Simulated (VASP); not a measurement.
# LuB2Rh3 (P6/mmm) in VASP: single point with PBEsol

Aim: the single point of LuB2Rh3 with PBEsol.

All numbers are computed with VASP 6.6.1; they aren't measurements. Logs are shortened: lines on timing, memory, paths and dates and some standing lists are left out, and cuts for length are marked.

## 1. The cell of the first run

Symmetry: P6/mmm, No. 191, hexagonal system. Conventional cell: a = 5.313 Å, b = 5.313 Å, c = 3.111 Å, α = 90.00°, β = 90.00°, γ = 120.00°. Within 2.9 Å of B (site symmetry -6m2) lie 6 Rh at 2.18 Å. Lu (site symmetry 6/mmm) has 6 B at 3.07 Å and 12 Rh at 3.08 Å and 2 Lu at 3.11 Å within 4.0 Å. Rh (site symmetry mmm) has 4 B at 2.18 Å and 4 Rh at 2.66 Å within 2.9 Å.

## 2. Single point, PBEsol

The input, INCAR:

```
SYSTEM = LuB2Rh3
PREC = Accurate
ENCUT = 640
EDIFF = 1E-6
ISMEAR = 0
SIGMA = 0.05
LREAL = .FALSE.
LASPH = .TRUE.
NELM = 300
ALGO = All
ISIF = 2
LWAVE = .FALSE.
LCHARG = .FALSE.
GGA = PS
NBANDS = 129
GGA_COMPAT = .FALSE.
ISEARCH = 1
KPAR = 4
```

The input, KPOINTS:

```
Automatic mesh
0
Gamma
  4 4 4
  0.5 0.5 0.5
```

The input, POSCAR:

```
LuB2Rh3
1.0
    2.6562714618     -4.6007971249      3.1114048232
    2.6562714570      4.6007971278      3.1114048232
   -5.3125429188     -0.0000000028      3.1114048232
B Lu Rh
6 3 9
Direct
    0.8333333333      0.5000000000      0.1666666667
    0.1666666667      0.8333333333      0.5000000000
    0.5000000000      0.1666666667      0.8333333333
    0.1666666667      0.5000000000      0.8333333333
    0.5000000000      0.8333333333      0.1666666667
    0.8333333333      0.1666666667      0.5000000000
    0.8333333333      0.8333333333      0.8333333333
    0.1666666667      0.1666666667      0.1666666667
    0.5000000000      0.5000000000      0.5000000000
    0.8333333333      0.3333333333      0.8333333333
    0.1666666667      0.6666666667      0.1666666667
    0.5000000000      0.0000000000      0.5000000000
    0.1666666667      0.1666666667      0.6666666667
    0.5000000000      0.5000000000      0.0000000000
    0.8333333333      0.8333333333      0.3333333333
    0.6666666667      0.1666666667      0.1666666667
    1.0000000000      0.5000000000      0.5000000000
    0.3333333333      0.8333333333      0.8333333333
```

Potentials or basis: VASP PAW PBE potentials, release 64 (B, Lu, Rh_pv).

Started as:

```bash
$ cat potpaw_PBE.64/B/POTCAR potpaw_PBE.64/Lu/POTCAR potpaw_PBE.64/Rh_pv/POTCAR > POTCAR
$ mpirun -np 4 vasp_std > vasp.out
```

OUTCAR:

```text
SYSTEM = LuB2Rh3
   PREC = Accurate
   ENCUT = 640
   EDIFF = 1E-6
   ISMEAR = 0
   LREAL = .FALSE.
   LASPH = .TRUE.
   NELM = 300
   ISIF = 2
   GGA = PS

 ion  position               nearest neighbor table
   1  0.833  0.500  0.167-  15 2.18  16 2.18  14 2.18  17 2.18  11 2.18  10 2.18
   2  0.167  0.833  0.500-  18 2.18  11 2.18  12 2.18  17 2.18  15 2.18  13 2.18
   3  0.500  0.167  0.833-  13 2.18  10 2.18  12 2.18  14 2.18  16 2.18  18 2.18
   4  0.167  0.500  0.833-  13 2.18  18 2.18  14 2.18  17 2.18  10 2.18  11 2.18
   5  0.500  0.833  0.167-  15 2.18  11 2.18  12 2.18  14 2.18  18 2.18  16 2.18
   6  0.833  0.167  0.500-  16 2.18  10 2.18  12 2.18  17 2.18  13 2.18  15 2.18
   7  0.833  0.833  0.833-  12 3.08  17 3.08  14 3.08  18 3.08  18 3.08  15 3.08  15 3.08  10 3.08
                            10 3.08  11 3.08  16 3.08  13 3.08   9 3.11   8 3.11
   8  0.167  0.167  0.167-  12 3.08  17 3.08  14 3.08  16 3.08  16 3.08  13 3.08  13 3.08  11 3.08
                            11 3.08  10 3.08  18 3.08  15 3.08   9 3.11   7 3.11
   9  0.500  0.500  0.500-  10 3.08  11 3.08  16 3.08  18 3.08  13 3.08  15 3.08  17 3.08  17 3.08
                            14 3.08  14 3.08  12 3.08  12 3.08   7 3.11   8 3.11
  10  0.833  0.333  0.833-   3 2.18   6 2.18   4 2.18   1 2.18  13 2.66  14 2.66  16 2.66  17 2.66
                             9 3.08   7 3.08   7 3.08   8 3.08  12 3.11  11 3.11
  11  0.167  0.667  0.167-   5 2.18   2 2.18   1 2.18   4 2.18  14 2.66  15 2.66  17 2.66  18 2.66
                             9 3.08   8 3.08   8 3.08   7 3.08  12 3.11  10 3.11
  12  0.500  0.000  0.500-   2 2.18   6 2.18   5 2.18   3 2.18  13 2.66  15 2.66  16 2.66  18 2.66
                             7 3.08   8 3.08   9 3.08   9 3.08  11 3.11  10 3.11
  13  0.167  0.167  0.667-   3 2.18   4 2.18   6 2.18   2 2.18  10 2.66  12 2.66  17 2.66  18 2.66
                             9 3.08   8 3.08   8 3.08   7 3.08  14 3.11  15 3.11
  14  0.500  0.500  0.000-   1 2.18   4 2.18   3 2.18   5 2.18  10 2.66  11 2.66  16 2.66  18 2.66
                             7 3.08   8 3.08   9 3.08   9 3.08  15 3.11  13 3.11
  15  0.833  0.833  0.333-   5 2.18   1 2.18   2 2.18   6 2.18  11 2.66  12 2.66  16 2.66  17 2.66
                             9 3.08   7 3.08   7 3.08   8 3.08  14 3.11  13 3.11
  16  0.667  0.167  0.167-   6 2.18   1 2.18   3 2.18   5 2.18  10 2.66  12 2.66  14 2.66  15 2.66
                             9 3.08   8 3.08   8 3.08   7 3.08  17 3.11  18 3.11
  17  0.000  0.500  0.500-   1 2.18   4 2.18   2 2.18   6 2.18  10 2.66  11 2.66  13 2.66  15 2.66
                             7 3.08   8 3.08   9 3.08   9 3.08  18 3.11  16 3.11
  18  0.333  0.833  0.833-   2 2.18   4 2.18   5 2.18   3 2.18  11 2.66  12 2.66  13 2.66  14 2.66
                             9 3.08   7 3.08   7 3.08   8 3.08  17 3.11  16 3.11

  LATTYP: Found a trigonal (rhomboedric) cell.
 ALAT       =     6.1566185717
 COS(alpha) =    -0.1168932498

  Lattice vectors:

 A1 = (   2.6562714618,  -4.6007971249,   3.1114048232)
 A2 = (   2.6562714570,   4.6007971278,   3.1114048232)
 A3 = (  -5.3125429188,  -0.0000000028,   3.1114048232)

Analysis of symmetry for initial positions (statically):
=====================================================================
 Subroutine PRICEL returns following result:

  LATTYP: Found a hexagonal cell.
 ALAT       =     5.3125429188
 C/A-ratio  =     0.5856714704

  Lattice vectors:

 A1 = (   2.6562714618,  -4.6007971249,  -0.0000000006)
 A2 = (   2.6562714570,   4.6007971278,   0.0000000003)
 A3 = (   0.0000000000,   0.0000000000,   3.1114048229)

   3 primitive cells build up your supercell.

 Routine SETGRP: Setting up the symmetry group for a
 trigonal (rhombohedral) supercell.

 Subroutine GETGRP returns: Found 12 space group operations
 (whereof 12 operations were pure point group operations)
 out of a pool of 12 trial point group operations.

The static configuration has the point symmetry D_3d.

Analysis of symmetry for dynamics (positions and initial velocities):
=====================================================================
 Subroutine PRICEL returns following result:

  LATTYP: Found a hexagonal cell.
 ALAT       =     5.3125429188
 C/A-ratio  =     0.5856714704

  Lattice vectors:

 A1 = (   2.6562714618,  -4.6007971249,  -0.0000000006)
 A2 = (   2.6562714570,   4.6007971278,   0.0000000003)
 A3 = (   0.0000000000,   0.0000000000,   3.1114048229)

   3 primitive cells build up your supercell.

 Routine SETGRP: Setting up the symmetry group for a
 trigonal (rhombohedral) supercell.

 Subroutine GETGRP returns: Found 12 space group operations
 (whereof 12 operations were pure point group operations)
 out of a pool of 12 trial point group operations.

The dynamic configuration has the point symmetry D_3d.

 Subroutine INISYM returns: Found 12 space group operations
 (whereof 12 operations are pure point group operations),
 and found     3 'primitive' translations

----------------------------------------------------------------------------------------

                                     Primitive cell

  volume of cell :      76.0487

  direct lattice vectors                    reciprocal lattice vectors
     2.656271462 -4.600797125 -0.000000001     0.188233773 -0.108676820  0.000000000
     2.656271457  4.600797128  0.000000000     0.188233773  0.108676820 -0.000000000
     0.000000000  0.000000000  3.111404823     0.000000000 -0.000000000  0.321398229

  length of vectors
     5.312542919  5.312542919  3.111404823     0.217353639  0.217353639  0.321398229

  position of ions in fractional coordinates (direct lattice)
     0.666666667  0.333333333  0.500000000
     0.333333333  0.666666667  0.500000000
     1.000000000  1.000000000  0.500000000
     1.000000000  0.500000000  0.000000000
     0.500000000  0.500000000  0.000000000
     0.500000000  0.000000000  0.000000000

  ion indices of the primitive-cell ions
   primitive index   ion index
                 1           1
                 2           5
                 3           9
                 4          10
                 5          15
                 6          16

----------------------------------------------------------------------------------------

 KPOINTS: Automatic mesh

Automatic generation of k-mesh.
 Grid dimensions read from file:
 generate k-points for:    4    4    4

 Generating k-lattice:

  Cartesian coordinates                     Fractional coordinates (reciprocal lattice)
     0.015686148 -0.027169205  0.026783186     0.250000000  0.000000000  0.000000000
     0.015686148  0.027169205  0.026783186     0.000000000  0.250000000  0.000000000
    -0.031372296 -0.000000000  0.026783186    -0.000000000 -0.000000000  0.250000000

  Length of vectors
     0.041249969  0.041249969  0.041249969

  Shift w.r.t. Gamma in fractional coordinates (k-lattice)
     0.500000000  0.500000000  0.500000000

 Subroutine IBZKPT returns following result:
 ===========================================

 Found     10 irreducible k-points:

 Following reciprocal coordinates:
            Coordinates               Weight
  0.125000  0.125000  0.125000      2.000000
  0.375000  0.125000  0.125000      6.000000
 -0.375000  0.125000  0.125000      6.000000
 -0.125000  0.125000  0.125000      6.000000
  0.375000  0.375000  0.125000      6.000000
 -0.375000  0.375000  0.125000     12.000000
 -0.125000  0.375000  0.125000     12.000000
 -0.375000 -0.375000  0.125000      6.000000
  0.375000  0.375000  0.375000      2.000000
 -0.375000  0.375000  0.375000      6.000000
   k-points           NKPTS =     10   k-points in BZ     NKDIM =     10   number of bands    NBANDS=    129
   number of dos      NEDOS =    301   number of ions     NIONS =     18
   total plane-waves  NPLWV = 157464
   dimension x,y,z NGX =    54 NGY =   54 NGZ =   54
   dimension x,y,z NGXF=   108 NGYF=  108 NGZF=  108
   ions per type =               6   3   9
   NGX,Y,Z   is equivalent  to a cutoff of  14.58, 14.58, 14.58 a.u.
   NGXF,Y,Z  is equivalent  to a cutoff of  29.16, 29.16, 29.16 a.u.
 SYSTEM =  LuB2Rh3
   PREC   = accura    normal or accurate (medium, high low for compatibility)
   ISTART =      0    job   : 0-new  1-cont  2-samecut
   ICHARG =      2    charge: 1-file 2-atom 10-const
   ISPIN  =      1    spin polarized calculation?
   LNONCOLLINEAR =      F non collinear calculations
   LSORBIT =      F    spin-orbit coupling
   LASPH  =      T    aspherical Exc in radial PAW
   ENCUT  =  640.0 eV  47.04 Ry    6.86 a.u.  12.70 12.70 12.70*2*pi/ulx,y,z
   NELM   =    300;   NELMIN=  2; NELMDL= -5     # of ELM steps
   EDIFF  = 0.1E-05   stopping-criterion for ELM
   LREAL  =      F    real-space projection
   EDIFFG = 0.1E-04   stopping-criterion for IOM
   NSW    =      0    number of steps for IOM
   IBRION =     -1    ionic relax: 0-MD 1-quasi-New 2-CG
   NFREE  =      0    steps in history (QN), initial steepest desc. (CG)
   ISIF   =      2    stress and relaxation
   ISYM   =      2    0-nonsym 1-usesym 2-fastsym
   POTIM  = 0.5000    time-step for ionic-motion
   TEBEG  =    0.0;   TEEND  =   0.0 temperature during run
   PSTRESS=    0.0 pullay stress
   NELECT =     228.0000    total number of electrons
   NUPDOWN=      -1.0000    fix difference up-down
   EMIN   =  10.00;   EMAX   =-10.00  energy-range for DOS
   EFERMI =   0.00;   METHOD = LEGACY
   ISMEAR =     0;   SIGMA  =   0.05  broadening in eV -4-tet -1-fermi 0-gaus
   EFERMI_NEDOS =   21; number of points for ismear=-14 and -15
   IALGO  =     58    algorithm
   IMIX   =      4    mixing-type and parameters
     AMIX     =   0.40;   BMIX     =  1.00
     AMIX_MAG =   1.60;   BMIX_MAG =  1.00
  volume/ion in A,a.u.               =      12.67        85.53
  Fermi-wavevector in a.u.,A,eV,Ry     =   1.636749  3.093007 36.449278  2.678946
  Thomas-Fermi vector in A             =   2.728003
   LORBIT       =      0    0 simple, 1 ext, 2 COOP (PROOUT), +10 PAW based schemes
   GGA     = PS    functional components
   LHFCALC =     F    Hartree Fock is set to
   AEXX    =    0.0000 exact exchange contribution
   IVDW    =     0    specifies the selected vdW correction
   LEPSILON=     F    determine dielectric tensor
   LRPA    =     F    only Hartree local field effects (RPA)
 non-spin polarized calculation
 Gauss-broadening in eV      SIGMA  =   0.05
  energy-cutoff  :      640.00
  volume of cell :      228.15
 maximum number of plane-waves:      8407
 NGX is ok and might be reduce to    54
   NGX = 25   NGY = 25   NGZ = 25

 number of electron     227.9999934 magnetization

 Free energy of the ion-electron system (eV)
  ---------------------------------------------------
  ext. energy  EPLUGINS =         0.00000000
  ---------------------------------------------------
  free energy    TOTEN  =      -143.47567384 eV

  energy without entropy =     -143.45846994  energy(sigma->0) =     -143.46707189

 E-fermi :   8.7732     XC(G=0): -13.3429

 val. band max:        8.7388138603   @ k =  -0.3750   0.3750   0.3750
 cond. band min:       8.7813086444   @ k =  -0.3750   0.1250   0.1250
 fundamental gap:      0.0424947840
 Fermi energy:         8.7731757901

 k-point     1 :       0.1250    0.1250    0.1250
  band No.  band energies     occupation
      1     -47.1957      2.00000
      2     -47.1871      2.00000
      3     -47.1626      2.00000
      4     -38.4453      2.00000
      5     -38.1848      2.00000
      6     -38.1848      2.00000
[... 118 lines left out ...]
    125      11.0870      0.00000
    126      11.6359      0.00000

 k-point     2 :       0.3750    0.1250    0.1250
  band No.  band energies     occupation
      1     -47.1960      2.00000
      2     -47.1869      2.00000
      3     -47.1626      2.00000
      4     -38.4193      2.00000
      5     -38.2735      2.00000
      6     -38.2460      2.00000
[... 1150 lines left out ...]
    125      11.4811      0.00000
    126      11.7648      0.00000
 [bands above 126 left out]

------------------------ aborting loop because EDIFF is reached ----------------------------------------

  FORCE on cell =-STRESS in cart. coord.  units (eV):
  Direction    XX          YY          ZZ          XY          YZ          ZX
  --------------------------------------------------------------------------------------
  -------------------------------------------------------------------------------------
  Total        0.4778599      0.4778599     -0.6016206      0.0000000     -0.0000000      0.0000000
  in kB        3.3558135      3.3558135     -4.2249347      0.0000000     -0.0000000      0.0000000
  external PRESSURE =       0.8288974 kB  Pullay stress =       0.0000000 kB

 VOLUME and BASIS-vectors are now :
 -----------------------------------------------------------------------------
  energy-cutoff  :      640.00
  volume of cell :      228.15
      direct lattice vectors                 reciprocal lattice vectors
     2.656271462 -4.600797125  3.111404823     0.062744591 -0.108676820  0.107132743
     2.656271457  4.600797128  3.111404823     0.062744591  0.108676820  0.107132743
    -5.312542919 -0.000000003  3.111404823    -0.125489182 -0.000000000  0.107132743

 POSITION                                       TOTAL-FORCE (eV/Angst)
 -----------------------------------------------------------------------------------
      2.65627     -1.53360      4.66711        -0.000000      0.000000      0.000000
     -0.00000      3.06720      4.66711        -0.000000      0.000000      0.000000
     -2.65627     -1.53360      4.66711        -0.000000      0.000000      0.000000
     -2.65627      1.53360      4.66711         0.000000      0.000000      0.000000
      2.65627      1.53360      4.66711        -0.000000      0.000000      0.000000
      0.00000     -3.06720      4.66711        -0.000000      0.000000      0.000000
[... 10 lines left out ...]
     -1.32814      2.30040      3.11140        -0.000000     -0.000000      0.000000
     -1.32814      2.30040      6.22281        -0.000000     -0.000000     -0.000000
 -----------------------------------------------------------------------------------
    total drift:                                0.000000      0.000000      0.000000

  FREE ENERGIE OF THE ION-ELECTRON SYSTEM (eV)
  ---------------------------------------------------
  free  energy   TOTEN  =      -143.4756738407 eV

  energy  without entropy=     -143.4584694320  energy(sigma->0) =     -143.46707164
```

Wall time 9.6 min (4 MPI ranks of Intel Xeon Platinum 8559C (Emerald Rapids), shared host); peak memory 0.94 GiB.

Results:

| Quantity | Value |
| --- | --- |
| Free energy | -143.4757 eV |
| Pressure | 0.1 GPa |
| Band gap on the k mesh | zero (bands 114 and 115 overlap by 0.59 eV) |

Levels at points of the mesh, in eV from the Fermi level:
```
           k point  band 110  band 111  band 112  band 113  band 114  band 115  band 116  band 117  band 118  band 119
(0.12, 0.12, 0.12)     -0.72     -0.61     -0.35     -0.35     -0.34     -0.34      0.19      0.57      0.81      1.75
```

Caveat: the PAW data sets were made with another functional, which shifts forces and pressure a little; spin-orbit coupling is left out, which moves the levels of the heavy elements.

The gap in the log of VASP goes by the Fermi energy; the results here count the filled bands.